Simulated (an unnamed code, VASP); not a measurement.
# BaB6 in two plane-wave programs

Wanted: the spread between two codes on one cell, functional and k mesh. The cell is taken from a series of runs on this material, whose earlier steps may have relaxed, scaled, displaced or heated it; both programs get it as it stands.

Program: the unnamed code. Level of theory: plane waves, with VASP 6.6.1 beside it; PBE. Results are calculated unless marked as measured.

### 1. The starting structure

It takes space group Pm-3m (No. 221, cubic). Conventional cell: a = 4.268 Å, b = 4.268 Å, c = 4.268 Å, α = 90.00°, β = 90.00°, γ = 90.00°. Nearest to Ba lie 24 B at 3.14 Å. Nearest to B lie 6 B at 1.77 to 2.50 Å and 4 Ba at 3.14 Å. Farther neighbours are not listed.

As a file:

```xyz
7
Lattice="4.2680 0.0000 0.0000 0.0000 4.2680 0.0000 0.0000 0.0000 4.2680" Properties=species:S:1:pos:R:3 pbc="T T T"
Ba    0.0000    0.0000    0.0000
B     0.8835    2.1340    2.1340
B     2.1340    0.8835    2.1340
B     3.3845    2.1340    2.1340
B     2.1340    3.3845    2.1340
B     2.1340    2.1340    0.8835
B     2.1340    2.1340    3.3845
```

### 2. VASP: relaxation of cell and atoms, PBE

The relaxed volume is the usual yardstick between codes: in a stiff, nearly cubic crystal its relative difference is about their pressure difference at one cell divided by the bulk modulus.

Lines of VASP's logs that name or quote its potential files are left out.

File INCAR:

```
ALGO = Normal
EDIFF = 1E-6
EDIFFG = -0.005
ENCUT = 600
GGA = PE
IBRION = 2
ISIF = 3
ISMEAR = 0
LASPH = True
LCHARG = False
LREAL = False
LWAVE = False
NELM = 100
NSW = 80
PREC = Accurate
SIGMA = 0.01
```

File POSCAR:

```
BaB6
1.0
    4.2680000000      0.0000000000      0.0000000000
    0.0000000000      4.2680000000      0.0000000000
    0.0000000000      0.0000000000      4.2680000000
Ba B
1 6
Direct
    0.0000000000      0.0000000000      0.0000000000
    0.2070000000      0.5000000000      0.5000000000
    0.5000000000      0.2070000000      0.5000000000
    0.7930000000      0.5000000000      0.5000000000
    0.5000000000      0.7930000000      0.5000000000
    0.5000000000      0.5000000000      0.2070000000
    0.5000000000      0.5000000000      0.7930000000
```

File KPOINTS:

```
k-points
0
Gamma
  8 8 8
```

The projector-augmented-wave data sets are Ba_sv and B (PBE family, release 64).

Launch:

```sh
$ mpirun -np 1 vasp_std > vasp.out
```

Numbers of over 12 decimals in the logs are rounded to 6 here.

What it wrote:

```text
[banner, memory and clock lines left out]
POSCAR found type information on POSCAR BaB
 POSCAR found :  2 types and       7 ions
 LDA part: xc-table for (Slater+PW92), standard interpolation
 POSCAR, INCAR and KPOINTS ok, starting setup
 FFT: planning ... GRIDC
 FFT: planning ... GRID_SOFT
 FFT: planning ... GRID
 WAVECAR not read
 entering main loop
N       E                     dE             d eps       ncg     rms          rms(c)
DAV:   1     0.126295774207E+03    0.12630E+03   -0.14702E+04  1260   0.160E+03
DAV:   2    -0.425133651259E+02   -0.16881E+03   -0.16423E+03  1764   0.266E+02
DAV:   3    -0.488077112349E+02   -0.62943E+01   -0.62702E+01  1794   0.534E+01
DAV:   4    -0.488913699222E+02   -0.83659E-01   -0.83620E-01  1706   0.561E+00
DAV:   5    -0.488932460432E+02   -0.18761E-02   -0.18761E-02  1892   0.533E-01    0.922E+00
DAV:   6    -0.455524308898E+02    0.33408E+01   -0.61204E+00  1506   0.158E+01    0.551E+00
DAV:   7    -0.449868147236E+02    0.56562E+00   -0.39039E+00  1672   0.111E+01    0.201E+00
DAV:   8    -0.449986110887E+02   -0.11796E-01   -0.45866E-01  1566   0.427E+00    0.618E-01
DAV:   9    -0.449902358032E+02    0.83753E-02   -0.89329E-02  1646   0.177E+00    0.142E-01
DAV:  10    -0.449903883080E+02   -0.15250E-03   -0.52859E-03  1728   0.481E-01    0.750E-02
DAV:  11    -0.449902859665E+02    0.10234E-03   -0.15353E-03  1692   0.238E-01    0.164E-02
DAV:  12    -0.449902989395E+02   -0.12973E-04   -0.97896E-05  1602   0.721E-02    0.710E-03
DAV:  13    -0.449903003017E+02   -0.13622E-05   -0.10847E-05  1500   0.248E-02    0.301E-03
DAV:  14    -0.449902998503E+02    0.45142E-06   -0.33372E-06  1604   0.109E-02
   1 F= -.44990300E+02 E0= -.44990300E+02  d E =-.449903E+02
[...]
2 F= -.44974470E+02 E0= -.44974407E+02  d E =0.158294E-01
[...]
3 F= -.45001353E+02 E0= -.45001353E+02  d E =-.110529E-01
[...]
4 F= -.45001354E+02 E0= -.45001354E+02  d E =-.110540E-01
       N       E                     dE             d eps       ncg     rms          rms(c)
DAV:   1    -0.450015013528E+02   -0.14658E-03   -0.52271E-03  1288   0.565E-01    0.590E-02
DAV:   2    -0.450014197170E+02    0.81636E-04   -0.19156E-04  1460   0.107E-01    0.261E-02
DAV:   3    -0.450013921583E+02    0.27559E-04   -0.12460E-04  1620   0.700E-02    0.510E-03
DAV:   4    -0.450013920981E+02    0.60187E-07   -0.42690E-06  1466   0.128E-02
   5 F= -.45001392E+02 E0= -.45001392E+02  d E =-.382344E-04
[... lines that VASP prints between these steps are left out, but for these:]
 ZBRENT: interpolating
 ZBRENT: accuracy reached
 reached required accuracy - stopping structural energy minimisation
```

From OUTCAR (step 2):

```text
 ion  position               nearest neighbor table
   1  0.000  0.000  0.000-   2 3.14   3 3.14   4 3.14   5 3.14   6 3.14   7 3.14   2 3.14   3 3.14
                             4 3.14   5 3.14   2 3.14   4 3.14   6 3.14   7 3.14   2 3.14   4 3.14
   2  0.207  0.500  0.500-   4 1.77   3 1.77   5 1.77   6 1.77   7 1.77   1 3.14   1 3.14   1 3.14
                             1 3.14
   3  0.500  0.207  0.500-   5 1.77   4 1.77   2 1.77   6 1.77   7 1.77   1 3.14   1 3.14   1 3.14
                             1 3.14
   4  0.793  0.500  0.500-   2 1.77   3 1.77   5 1.77   6 1.77   7 1.77   1 3.14   1 3.14   1 3.14
                             1 3.14
   5  0.500  0.793  0.500-   3 1.77   2 1.77   4 1.77   6 1.77   7 1.77   1 3.14   1 3.14   1 3.14
                             1 3.14
   6  0.500  0.500  0.207-   7 1.77   3 1.77   4 1.77   5 1.77   2 1.77   1 3.14   1 3.14   1 3.14
                             1 3.14
   7  0.500  0.500  0.793-   6 1.77   3 1.77   4 1.77   5 1.77   2 1.77   1 3.14   1 3.14   1 3.14
                             1 3.14

----------------------------------------------------------------------------------------

  volume of cell :      77.7451

  direct lattice vectors                    reciprocal lattice vectors
     4.268000000  0.000000000  0.000000000     0.234301781  0.000000000  0.000000000
     0.000000000  4.268000000  0.000000000     0.000000000  0.234301781  0.000000000
     0.000000000  0.000000000  4.268000000     0.000000000  0.000000000  0.234301781

 Following reciprocal coordinates:
            Coordinates               Weight
  0.000000  0.000000  0.000000      1.000000
  0.125000  0.000000  0.000000      6.000000
[...]
7      -3.0059      2.00000
      8      -1.2156      2.00000
      9      -1.0477      2.00000
     10       0.4116      2.00000
     11       1.7210      2.00000
     12       1.9301      2.00000
     13       2.4791      2.00000
     14       2.9309      2.00000
     15       6.9962      0.00000
     16       7.9020      0.00000
     17       9.7159      0.00000
     18       9.7895      0.00000

 k-point    15 :       0.5000    0.5000    0.0000
  band No.  band energies     occupation
      1     -22.3787      2.00000
      2      -9.0542      2.00000
      3      -8.4348      2.00000
      4      -8.4348      2.00000
      5      -7.5352      2.00000
      6      -3.0813      2.00000
      7      -3.0813      2.00000
      8      -1.1347      2.00000
      9      -1.0674      2.00000
     10       0.0989      2.00000
     11       1.6024      2.00000
     12       1.6024      2.00000
     13       2.9682      2.00000
     14       2.9682      2.00000
     15       7.9897      0.00000
     16       7.9897      0.00000
     17       9.2486      0.00000
     18       9.4280      0.00000

 k-point    16 :       0.1250    0.1250    0.1250
  band No.  band energies     occupation
      1     -22.4305      2.00000
      2      -9.5883      2.00000
      3      -7.8650      2.00000
      4      -7.8650      2.00000
      5      -7.5078      2.00000
      6      -2.8978      2.00000
      7      -2.2255      2.00000
      8      -2.2255      2.00000
      9      -0.3592      2.00000
     10       0.0985      2.00000
     11       0.0985      2.00000
     12       2.9829      2.00000
     13       2.9829      2.00000
     14       3.6474      2.00000
     15       6.8285      0.00000
     16       6.8285      0.00000
     17       7.2774      0.00000
     18       9.4383      0.00000

 k-point    17 :       0.2500    0.1250    0.1250
  band No.  band energies     occupation
      1     -22.4186      2.00000
      2      -9.6354      2.00000
      3      -7.9491      2.00000
      4      -7.8039      2.00000
      5      -7.4484      2.00000
      6      -3.4317      2.00000
      7      -2.3214      2.00000
      8      -2.2468      2.00000
      9      -0.2282      2.00000
     10       0.2223      2.00000
     11       1.2272      2.00000
     12       2.4881      2.00000
     13       2.5209      2.00000
     14       3.4435      2.00000
     15       5.9654      0.00000
     16       7.6377      0.00000
     17       7.9195      0.00000
     18       9.3818      0.00000

 [... further k-points ...]

------------------------ aborting loop because EDIFF is reached ----------------------------------------

  FORCE on cell =-STRESS in cart. coord.  units (eV):
  Direction    XX          YY          ZZ          XY          YZ          ZX
  --------------------------------------------------------------------------------------
  augment    -8.11390    -8.11390    -8.11390     0.00000     0.00000    -0.00000
  -------------------------------------------------------------------------------------
  Total       -0.0217179     -0.0217179     -0.0217179      0.0000000      0.0000000     -0.0000000
  in kB       -0.4441458     -0.4441458     -0.4441458      0.0000000      0.0000000     -0.0000000
  external PRESSURE =      -0.4441458 kB  Pullay stress =       0.0000000 kB

 VOLUME and BASIS-vectors are now :
 -----------------------------------------------------------------------------
  energy-cutoff  :      600.00
  volume of cell :       78.34
      direct lattice vectors                 reciprocal lattice vectors
     4.278921059  0.000000000 -0.000000000     0.233703774 -0.000000000  0.000000000
     0.000000000  4.278921059  0.000000000    -0.000000000  0.233703774 -0.000000000
    -0.000000000  0.000000000  4.278921059     0.000000000 -0.000000000  0.233703774

 POSITION                                       TOTAL-FORCE (eV/Angst)
 -----------------------------------------------------------------------------------
      0.00000      0.00000      0.00000         0.000000      0.000000      0.000000
      0.87872      2.13946      2.13946         0.000024      0.000000     -0.000000
      2.13946      0.87872      2.13946         0.000000      0.000024      0.000000
      3.40020      2.13946      2.13946        -0.000024     -0.000000      0.000000
      2.13946      3.40020      2.13946        -0.000000     -0.000024     -0.000000
      2.13946      2.13946      0.87872        -0.000000      0.000000      0.000024
      2.13946      2.13946      3.40020         0.000000     -0.000000     -0.000024
 -----------------------------------------------------------------------------------
    total drift:                                0.000000      0.000000     -0.000000

  FREE ENERGIE OF THE ION-ELECTRON SYSTEM (eV)
  ---------------------------------------------------
  free  energy   TOTEN  =       -45.0013920981 eV

  energy  without entropy=      -45.0013920884  energy(sigma->0) =      -45.00139209

 reached required accuracy - stopping structural energy minimisation

[... 7 further parts left out ...]
```

CONTCAR:

```
BaB6
   1.00000000000000
     4.2789210594325402    0.0000000000000000   -0.0000000000000000
     0.0000000000000000    4.2789210594325402    0.0000000000000000
    -0.0000000000000000    0.0000000000000000    4.2789210594325402
  Ba              B
     1     6
Direct
     0.0000000000000000    0.0000000000000000    0.0000000000000000
     0.2053594108413771    0.5000000000000000    0.5000000000000000
     0.5000000000000000    0.2053594108413771    0.5000000000000000
     0.7946405891586229    0.5000000000000000    0.5000000000000000
     0.5000000000000000    0.7946405891586229    0.5000000000000000
     0.5000000000000000    0.5000000000000000    0.2053594108413771
     0.5000000000000000    0.5000000000000000    0.7946405891586229
```

[end of part 1 of 2]

[Lines on the potential files, build, host, timing and source positions are cut from VASP's logs without a mark.]

[Logs are printed without paths, hosts, clocks, repeated set-up lines and the standing remarks that a program may print on its own settings, such as how far it seeks lower states.]

[Hosts, paths, dates, database ids (printed as entryN), source tags and the programs' standing remarks are cut or masked in the printed files.]

[VASP runs that did not converge can be left out without a line of their own.]
